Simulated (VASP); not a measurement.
**LiH: structure and properties in VASP**

What structure does LiH take at this level, and what are its properties? The steps: relaxing cell and atoms (PBE), second relaxation, single point with fields (PBE), band structure (PBE), total and projected DOS (PBE), field gradients at the nuclei (PBE) and dielectric tensor and Born charges (PBE). The start is a cell from a database of measured crystal structures.

Method: PBE; plane waves and PAW (Li_sv, H), in VASP 6.6.1.

Report form: the programs' logs are mostly left out.

The database entry behind the starting cell differs from later determinations by our own check (the deuteride, about 0.2 % short), so it need not match the best structure at ambient conditions.

## 1. The structure

Before any relaxation, the start is as follows. The structure is cubic, space group Fm-3m (No. 225). Conventional cell: a = 4.074 Å, b = 4.074 Å, c = 4.074 Å, α = 90.00°, β = 90.00°, γ = 90.00°. Li has 6 H at 2.04 Å nearest. Nearest to H lie 6 Li at 2.04 Å. Farther neighbours are not listed.

## 2. Relaxing cell and atoms (PBE)

The start need not lie at this functional's minimum. ISIF = 3 frees volume, shape and positions, and EDIFFG sets the threshold on forces and stress at which the search stops. PBE, the usual starting point, adds the gradient of the density.

Input file INCAR:

```
SYSTEM = LiH
PREC = Accurate
ENCUT = 650
EDIFF = 1E-06
NELM = 100
ISMEAR = 0
SIGMA = 0.05
LREAL = .FALSE.
ALGO = Normal
GGA = PE
NBANDS = 8
LORBIT = 11
LWAVE = .FALSE.
LCHARG = .FALSE.
KPAR = 2
IBRION = 2
NSW = 60
ISIF = 3
EDIFFG = -0.01
```

Input file POSCAR:

```
LiH
1.0
    0.0000000000      2.0367500000      2.0367500000
    2.0367500000      0.0000000000      2.0367500000
    2.0367500000      2.0367500000      0.0000000000
Li H
1 1
Direct
    0.0000000000      0.0000000000      0.0000000000
    0.5000000000      0.5000000000      0.5000000000
```

Input file KPOINTS:

```
Automatic mesh
0
Gamma
9 9 9
0 0 0
```

The projector-augmented-wave data sets are Li_sv and H (PBE family, release 64).

Run with:

```
$ mpirun -np 2 vasp_std
```

The job ended after 5.6 s (2 MPI ranks of Intel Xeon Platinum 8375C at 2.90GHz (Ice Lake), shared host; peak memory 0.23 GiB; 8.1 s of CPU time).

The gap is read on the k-mesh alone, so it is an upper bound where the band edges lie off the mesh. The run keeps the 48 symmetry operations of its start, so it cannot find a distortion of lower symmetry.

Relaxation path:

| step | energy less that of the first step (eV) | largest force (eV/Å) | pressure (GPa) | volume (Å³) |
| --- | --- | --- | --- | --- |
| 1 | 0.0000 | 0.0000 | -1.89 | 16.90 |
| 2 | -0.0025 | 0.0000 | -1.44 | 16.66 |
| 3 | -0.0057 | 0.0000 | 0.06 | 15.94 |

| conventional cell, symmetrised | before | after | change |
| --- | --- | --- | --- |
| a (Å) | 4.074 | 3.995 | -1.9 % |
| b (Å) | 4.074 | 3.995 | -1.9 % |
| c (Å) | 4.074 | 3.995 | -1.9 % |
| volume (Å³/atom) | 8.45 | 7.97 | -5.7 % |

Final coordinates:

```cif
data_structure
_symmetry_space_group_name_H-M 'P 1'
_symmetry_Int_Tables_number 1
_cell_length_a 2.8249
_cell_length_b 2.8249
_cell_length_c 2.8249
_cell_angle_alpha 60.000
_cell_angle_beta 60.000
_cell_angle_gamma 60.000
_cell_volume 15.94
loop_
_atom_site_label
_atom_site_type_symbol
_atom_site_fract_x
_atom_site_fract_y
_atom_site_fract_z
_atom_site_occupancy
Li1 Li 0.00000 0.00000 0.00000 1
H2 H 0.50000 0.50000 0.50000 1
```

Numbers from this step:

| Property | Result |
| --- | --- |
| electrons | 4 |
| bands | 8 |
| irreducible k-points | 35 |
| symmetry operations | 48 |
| free energy (TOTEN) | -6.128 eV |
| Fermi energy | 0.4582 eV |
| pressure | 0.05886 GPa |
| metallic | no |
| valence top at k | -0.4444, 0.4444, 0 |
| conduction bottom at k | -0.4444, 0.4444, 0 |
| least direct gap at k | -0.4444, 0.4444, 0 |
| SCF cycles over all ionic steps | 24 |
| gap on the k-mesh | 3.271 eV |
| least direct gap on the k-mesh | 3.271 eV |

It ends with forces that vanish by symmetry and a pressure of 0.06 GPa. The volume lies -5.7 % from that of the database's start, which holds the thermal and zero-point expansion of its experiment.

## 3. Second relaxation

The basis stayed that of the start cell while the cell moved. A rerun from the cell reached resets it; the error of the finite cutoff stays. The mesh changes with the cell too.

INCAR is that of step 2.

Input file POSCAR:

```
LiH
1.0
    0.0000000000      1.9975096674      1.9975096674
    1.9975096674      0.0000000000      1.9975096674
    1.9975096674      1.9975096674      0.0000000000
Li H
1 1
Direct
    0.0000000000      0.0000000000      0.0000000000
    0.5000000000      0.5000000000      0.5000000000
```

Input file KPOINTS:

```
Automatic mesh
0
Gamma
10 10 10
0 0 0
```

Run with:

```
$ mpirun -np 2 vasp_std
```

It took 4.8 s on 2 MPI ranks; peak memory 0.24 GiB; 4.7 s of CPU time.

Little changed from the start: no atom moved by 0.005 Å and no cell edge by 0.1 %.

Numbers from this step:

```yaml
irreducible_k_points: 47
free_energy_toten: -6.127 eV
fermi_energy: 0.4765 eV
pressure: 0.05292 GPa
valence_top_at_k: 0.5, 0.5, 0
conduction_bottom_at_k: 0.5, 0.5, 0
least_direct_gap_at_k: 0.5, 0.5, 0
scf_cycles_over_all_ionic_steps: 11
gap_on_the_k_mesh: 2.972 eV
least_direct_gap_on_the_k_mesh: 2.972 eV
```

It ends with forces that vanish by symmetry and a pressure of 0.05 GPa. The volume moved by under 0.01 %: the run met its threshold at the first step.

## 4. Single point with fields (PBE)

A single point on the relaxed cell gives a clean self-consistent state, with density, ELF and potential written out.

INCAR: that of step 3 with these lines changed.

```diff
@@ -13,7 +13,5 @@
 LWAVE = .FALSE.
-LCHARG = .FALSE.
-KPAR = 2
-IBRION = 2
-NSW = 60
-ISIF = 3
-EDIFFG = -0.01
+LCHARG = .TRUE.
+ISIF = 2
+LELF = .TRUE.
+LVHAR = .TRUE.
```

POSCAR is that of step 3.

KPOINTS is that of step 3.

Run with:

```
$ mpirun -np 2 vasp_std
```

The job ended after 4 s (2 MPI ranks; peak memory 0.21 GiB).

Numbers from this step:

| Item | Value |
| --- | --- |
| SCF cycles | 11 |

Valence electrons inside each PAW sphere by angular momentum. Sphere charges, by row:

| atom | s (e) | p (e) | d (e) | tot (e) |
| --- | --- | --- | --- | --- |
| Li1 | 2.022 | 0.061 | 0 | 2.082 |
| H2 | 0.545 | 0.002 | 0 | 0.547 |

Electrostatic potential energy in the ac plane of the conventional cell at fractional y = 0.000, with atoms of Li and H within 0.2 Å of it. With pseudopotentials it is smooth inside the atoms' cores, unlike the true potential.

Ten even steps from '_' (-47 eV) to '@' (3 eV), each cell a mean:
```
__==%%@@@@@@##**%%@@@@@@##::
**##%%@@@@@@@@@@@@@@@@@@%%##
%%@@@@@@@@@@@@@@@@@@@@@@@@@@
@@@@@@@@@@@@@@@@@@@@@@@@@@@@
@@@@@@@@@@%%%%##%%@@@@@@@@@@
##%%@@@@@@##==::++%%@@@@@@%%
++##@@@@%%**____::##@@@@@@**
**%%@@@@@@##::__==%%@@@@@@##
@@@@@@@@@@%%##**##%%@@@@@@@@
@@@@@@@@@@@@@@%%@@@@@@@@@@@@
@@@@@@@@@@@@@@@@@@@@@@@@@@@@
##%%@@@@@@@@@@@@@@@@@@@@%%%%
::++%%@@@@@@%%##%%@@@@@@##==
__::##@@@@@@**++##@@@@%%**__
```
Columns run along a (4.0 Å; values clipped at the 3rd and 97th percentile), rows up along c (4.0 Å), edges of the conventional cell, whose origin can differ from the input's. Atoms in or near the plane, at fractional coordinates: Li at (0.00, 0.00), Li at (0.50, 0.50), H at (0.50, 0.00), H at (0.00, 0.50).

Valence density in the ac plane of the conventional cell at fractional y = 0.000, with atoms of Li and H within 0.2 Å of it. It is the smooth field of the valence electrons, not physical close to the nuclei.

Ten steps, logarithmic in the rise over the least value, from '0' (0.07 × 1e0 e/Å³) to '9' (8.79 × 1e0 e/Å³), each cell a mean:
```
97201355421048
53001233310014
10000112110000
11000000000001
32100023100112
43210378510134
64311599830235
54210489720135
33100145300123
21100001000011
00000011100000
31001123210002
85101344321037
98302356431159
```
Columns run along a (4.0 Å), rows up along c (4.0 Å), edges of the conventional cell, whose origin can differ from the input's. Atoms in or near the plane, at fractional coordinates: Li at (0.00, 0.00), Li at (0.50, 0.50), H at (0.50, 0.00), H at (0.00, 0.50).

ELF in the ac plane of the conventional cell at fractional y = 0.000, with atoms of Li and H within 0.2 Å of it. It is the smooth field of the valence electrons, not physical close to the nuclei.

Values, 14 rows by 14 columns, each cell a mean:
```
0.92 0.59 0.08 0.22 0.83 0.99 1.00 1.00 1.00 0.97 0.59 0.08 0.26 0.79
0.32 0.13 0.03 0.20 0.69 0.94 0.99 0.99 0.98 0.89 0.46 0.08 0.07 0.26
0.08 0.08 0.09 0.15 0.41 0.69 0.83 0.85 0.79 0.59 0.25 0.10 0.08 0.08
0.61 0.56 0.40 0.20 0.15 0.20 0.22 0.23 0.21 0.16 0.13 0.25 0.46 0.59
0.97 0.94 0.79 0.40 0.09 0.03 0.08 0.14 0.07 0.04 0.16 0.59 0.89 0.97
1.00 0.99 0.94 0.56 0.08 0.13 0.59 0.71 0.42 0.07 0.21 0.79 0.98 1.00
1.00 1.00 0.97 0.61 0.08 0.32 0.92 0.97 0.71 0.14 0.23 0.85 0.99 1.00
1.00 1.00 0.97 0.59 0.08 0.26 0.79 0.92 0.59 0.08 0.22 0.83 0.99 1.00
0.99 0.98 0.89 0.46 0.08 0.07 0.26 0.32 0.13 0.03 0.20 0.69 0.94 0.99
0.85 0.79 0.59 0.25 0.10 0.08 0.08 0.08 0.08 0.09 0.15 0.41 0.69 0.83
0.23 0.21 0.16 0.13 0.25 0.46 0.59 0.61 0.56 0.40 0.20 0.15 0.20 0.22
0.14 0.07 0.04 0.16 0.59 0.89 0.97 0.97 0.94 0.79 0.40 0.09 0.03 0.08
0.71 0.42 0.07 0.21 0.79 0.98 1.00 1.00 0.99 0.94 0.56 0.08 0.13 0.59
0.97 0.71 0.14 0.23 0.85 0.99 1.00 1.00 1.00 0.97 0.61 0.08 0.32 0.92
```
Columns run along a (4.0 Å), rows up along c (4.0 Å), edges of the conventional cell, whose origin can differ from the input's. Atoms in or near the plane, at fractional coordinates: Li at (0.00, 0.00), Li at (0.50, 0.50), H at (0.50, 0.00), H at (0.00, 0.50).

In this run the pressure is 0.05 GPa, small enough to go on.

## 5. Band structure (PBE)

The mesh alone shows little of the dispersion and can miss band extrema, so KPOINTS_OPT adds a path through the symmetry points after the self-consistent cycle.

Input file INCAR:

```
SYSTEM = LiH
PREC = Accurate
ENCUT = 650
EDIFF = 1E-06
NELM = 100
ISMEAR = 0
SIGMA = 0.05
LREAL = .FALSE.
ALGO = Normal
GGA = PE
NBANDS = 14
LORBIT = 11
LWAVE = .FALSE.
LCHARG = .FALSE.
KPAR = 2
```

POSCAR is that of step 4.

KPOINTS is that of step 4.

Input file KPOINTS_OPT:

```
Line mode
16
Line-mode
Reciprocal
  0.00000000   0.00000000   0.00000000 GAMMA
  0.50000000   0.00000000   0.50000000 X

  0.50000000   0.00000000   0.50000000 X
  0.50000000   0.25000000   0.75000000 W

  0.50000000   0.25000000   0.75000000 W
  0.37500000   0.37500000   0.75000000 K

  0.37500000   0.37500000   0.75000000 K
  0.00000000   0.00000000   0.00000000 GAMMA

  0.00000000   0.00000000   0.00000000 GAMMA
  0.50000000   0.50000000   0.50000000 L

  0.50000000   0.50000000   0.50000000 L
  0.62500000   0.25000000   0.62500000 U

  0.62500000   0.25000000   0.62500000 U
  0.50000000   0.25000000   0.75000000 W

  0.50000000   0.25000000   0.75000000 W
  0.50000000   0.50000000   0.50000000 L

  0.50000000   0.50000000   0.50000000 L
  0.37500000   0.37500000   0.75000000 K

  0.62500000   0.25000000   0.62500000 U
  0.50000000   0.00000000   0.50000000 X
```

Run with:

```
$ mpirun -np 2 vasp_std
```

The job ended after 11 s (2 MPI ranks; peak memory 0.26 GiB).

This step gave:

```
bands                             : 14
Fermi energy                      : 0.3774 eV
pressure                          : 0.05203 GPa
least gap on mesh and path        : 2.972 eV
least direct gap on mesh and path : 2.972 eV
```

The electronic bands at the labelled points (eV, zero at the valence-band top; v1 is the highest filled band, c1 the lowest empty one):

| point | v1 | c1 | c2 |
| --- | --- | --- | --- |
| Γ | -5.47 | 16.21 | 17.99 |
| 0.47 of the way | -4.14 | 11.10 | 13.40 |
| X | 0.00 | 2.97 | 10.86 |
| 0.47 of the way | -0.11 | 3.48 | 8.31 |
| W | -0.24 | 5.28 | 5.28 |
| 0.47 of the way | -0.39 | 4.45 | 6.63 |
| K | -0.52 | 4.13 | 7.61 |
| 0.47 of the way | -3.64 | 9.57 | 9.73 |
| Γ | -5.47 | 16.21 | 17.99 |
| 0.47 of the way | -4.54 | 10.32 | 15.34 |
| L | -2.66 | 4.94 | 13.75 |
| 0.47 of the way | -2.04 | 5.04 | 10.09 |
| U | -0.52 | 4.13 | 7.61 |
| 0.47 of the way | -0.42 | 4.38 | 6.83 |
| W | -0.24 | 5.28 | 5.28 |
| 0.47 of the way | -1.62 | 5.12 | 8.51 |
| L | -2.66 | 4.94 | 13.75 |
| 0.53 of the way | -1.86 | 5.05 | 9.44 |
| K | -0.52 | 4.13 | 7.61 |
| jump to U | -0.52 | 4.13 | 7.61 |
| 0.47 of the way | -0.11 | 3.30 | 9.04 |
| X | 0.00 | 2.97 | 10.86 |

Of the projections kept (Li, H), the largest for each band there; the rest of the weight can lie on other orbitals:

| point | v1 | c1 | c2 |
| --- | --- | --- | --- |
| Γ | H 0.72 | H 0.81 | Li 0.94 |
| X | H 0.96 | Li 0.88 | Li 0.91 |
| W | H 0.94 | Li 0.89 | Li 0.89 |
| K | H 0.92 | Li 0.89 | Li 0.74 |
| Γ | H 0.72 | H 0.81 | Li 0.94 |
| L | H 0.84 | Li 0.85 | H 0.60 |

The path finds the gap of the mesh within 0.02 eV, so the mesh comes close to both band edges.

## 6. Total and projected DOS (PBE)

A density of states needs more k-points than a total energy; ISMEAR = -5 takes tetrahedra, and LORBIT projects the states on the PAW spheres. The mesh is finer than in the run before.

INCAR: that of step 5 with these lines changed.

```diff
@@ -5,3 +5,3 @@
 NELM = 100
-ISMEAR = 0
+ISMEAR = -5
 SIGMA = 0.05
@@ -15 +15,2 @@
 KPAR = 2
+NEDOS = 2001
```

POSCAR is that of step 5.

Input file KPOINTS:

```
Automatic mesh
0
Gamma
14 14 14
0 0 0
```

Run with:

```
$ mpirun -np 2 vasp_std
```

The job ended after 10 s (2 MPI ranks; peak memory 0.27 GiB; 15 s of CPU time).

This step gave:

- irreducible k-points: 104
- Fermi energy: 0.1673 eV
- pressure: 0.05031 GPa

The density of states has structure finer than the step of the table below, so its rows give means over 1 eV, whole bins alone (the curve runs from -12.0 to 10.9 eV). Peaks (eV: height): total -2.5: 0.618, 5.1: 1.37; H s -2.5: 0.161; Li p -2.5: 0.0242, 5.1: 0.122, 10.0: 0.0619; Li s -4.0: 0.0134, 5.1: 0.0813; H p 5.1: 0.0304.

States under -12.0 eV and over 10.9 eV are left out. The density of states by energy, zero at the valence-band top; means over each step; values in states/eV/cell:

| energy (eV) | total | H s | Li p | Li s | H p |
| --- | --- | --- | --- | --- | --- |
| -7 | 0 | 0 | 0 | 0 | 0 |
| -6 | 8.4e-5 | 1.7e-5 | 0 | 8.4e-6 | 0 |
| -5 | 0.135 | 0.0283 | 0.00112 | 0.00880 | 0 |
| -4 | 0.280 | 0.0625 | 0.00565 | 0.0130 | 2.8e-4 |
| -3 | 0.461 | 0.114 | 0.0156 | 0.0112 | 4.5e-4 |
| -2 | 0.550 | 0.152 | 0.0215 | 0.00611 | 6.0e-4 |
| -1 | 0.451 | 0.145 | 0.0146 | 0.00288 | 4.1e-4 |
| 0 | 0.127 | 0.0458 | 0.00246 | 0.00107 | 5.8e-5 |
| 1 | 0 | 0 | 0 | 0 | 0 |
| 2 | 0 | 0 | 0 | 0 | 0 |
| 3 | 0.0217 | 4.8e-4 | 0.00313 | 0 | 4.3e-4 |
| 4 | 0.157 | 0.00470 | 0.0227 | 3.6e-4 | 0.00313 |
| 5 | 0.617 | 0.0131 | 0.0632 | 0.0283 | 0.0134 |
| 6 | 0.448 | 0.0177 | 0.0451 | 0.0213 | 0.00995 |
| 7 | 0.454 | 0.0258 | 0.0505 | 0.0185 | 0.0102 |
| 8 | 0.505 | 0.0341 | 0.0600 | 0.0198 | 0.0116 |
| 9 | 0.443 | 0.0344 | 0.0610 | 0.0141 | 0.0104 |
| 10 | 0.383 | 0.0338 | 0.0606 | 0.00998 | 0.00914 |

The gap on this mesh is 2.97 eV. In the top eV of the valence band the largest shares in the PAW spheres are H s 35 %. The rest lies in smaller channels or between the spheres.

## 7. Field gradients at the nuclei (PBE)

Field gradients probe how far the charge around each nucleus departs from cubic symmetry; LASPH keeps the non-spherical terms inside the spheres.

Input file INCAR:

```
SYSTEM = LiH
PREC = Accurate
ENCUT = 650
EDIFF = 1E-07
NELM = 100
ISMEAR = 0
SIGMA = 0.05
LREAL = .FALSE.
ALGO = Normal
GGA = PE
NBANDS = 8
LORBIT = 11
LWAVE = .FALSE.
LCHARG = .FALSE.
KPAR = 2
LEFG = .TRUE.
LASPH = .TRUE.
```

POSCAR is that of step 6.

Input file KPOINTS:

```
Automatic mesh
0
Gamma
10 10 10
0 0 0
```

Run with:

```
$ mpirun -np 2 vasp_std
```

It took 4.6 s on 2 MPI ranks; peak memory 0.23 GiB.

Numbers from this step:

```
SCF cycles           : 13
bands                : 8
irreducible k-points : 47
Fermi energy         : 0.4767 eV
pressure             : 0.05726 GPa
```

Electric field gradients, by row:

| atom | Vxx (V/Å²) | Vyy (V/Å²) | Vzz (V/Å²) | asymmetry |
| --- | --- | --- | --- | --- |
| Li1 | 0 | 0 | 0 | - |
| H2 | 0 | 0 | 0.001 | - |

All gradients vanish within the noise.

The run ends at a pressure of 0.06 GPa.

## 8. Dielectric tensor and Born charges (PBE)

The response to a static field gives the electronic dielectric tensor and the Born charges. It needs tightly converged orbitals, hence the small EDIFF.

Input file INCAR:

```
SYSTEM = LiH
PREC = Accurate
ENCUT = 650
EDIFF = 1E-08
NELM = 100
ISMEAR = 0
SIGMA = 0.01
LREAL = .FALSE.
ALGO = Normal
GGA = PE
NBANDS = 8
LORBIT = 11
LWAVE = .FALSE.
LCHARG = .FALSE.
KPAR = 2
LEPSILON = .TRUE.
```

POSCAR is that of step 7.

Input file KPOINTS:

```
Automatic mesh
0
Gamma
14 14 14
0 0 0
```

Run with:

```
$ mpirun -np 2 vasp_std
```

Wall time 78 s (2 MPI ranks); peak memory 0.44 GiB.

Energies printed during the response cycles are not total energies of the cell.

This step gave:

| Property | Result |
| --- | --- |
| irreducible k-points | 104 |
| Fermi energy | 0.2223 eV |
| pressure | 0.05535 GPa |

Electronic dielectric tensor with local fields:

```
4.41 0.00 0.00
0.00 4.41 0.00
0.00 0.00 4.41
```

Born effective charge (e), principal values of the symmetric part by kind of site:

| atom | atoms with these values | low | middle | high | mean |
| --- | --- | --- | --- | --- | --- |
| Li1 | 1 | 1.02 | 1.02 | 1.02 | 1.02 |
| H2 | 1 | -1.02 | -1.02 | -1.02 | -1.02 |

In full for Li1:

```
1.02 0.00 0.00
0.00 1.02 0.00
0.00 0.00 1.02
```

The Born charges sum to zero; the printed set may have that rule imposed, so this is no test.

## 9. Results

```
relaxed volume                                             : 7.970 Å³/atom
relaxed conventional cell a, b, c                          : 3.995, 3.995, 3.995 Å
space group after relaxing, within 0.02 Å                  : Fm-3m (No. 225)
band gap                                                   : 2.97 eV, direct
gap among the points of the DOS mesh alone, an upper bound : 2.97 eV
largest field gradient Vzz                                 : zero within the noise on all sites
electronic dielectric constant, mean                       : 4.41
```

**Reading.** With PBE, LiH relaxes to 7.970 Å³/atom in space group Fm-3m (held by the symmetry of the run) and has a direct gap of 2.97 eV. Against the listed cell the volume lies -5.7 %. Band structure (PBE): The path shows a direct gap of 2.97 eV (valence top at X, conduction bottom at X). Dielectric tensor and Born charges (PBE): The electronic dielectric tensor with local fields is isotropic, 4.41. Dielectric tensor and Born charges (PBE): Mean Born effective charge: Li1 1.02, H2 -1.02 e. Semilocal functionals usually underestimate gaps. No search among competing phases was made, and a listed structure need not be the one stable at ambient conditions. All values are for a static lattice at zero temperature.

[Lines on the potential files, build, host, timing and source positions are cut from VASP's logs without a mark.]

[Logs are printed without paths, hosts, clocks, repeated set-up lines and the standing remarks that a program may print on its own settings, such as how far it seeks lower states.]

[Hosts, paths, dates, database ids (printed as entryN), source tags and the programs' standing remarks are cut or masked in the printed files.]

[A measured line is paired with the nearest computed mode of its activity, which favours agreement.]

[In band tables of VASP the shares of atoms and orbitals are scaled to a sum of 1 inside the atoms' spheres.]
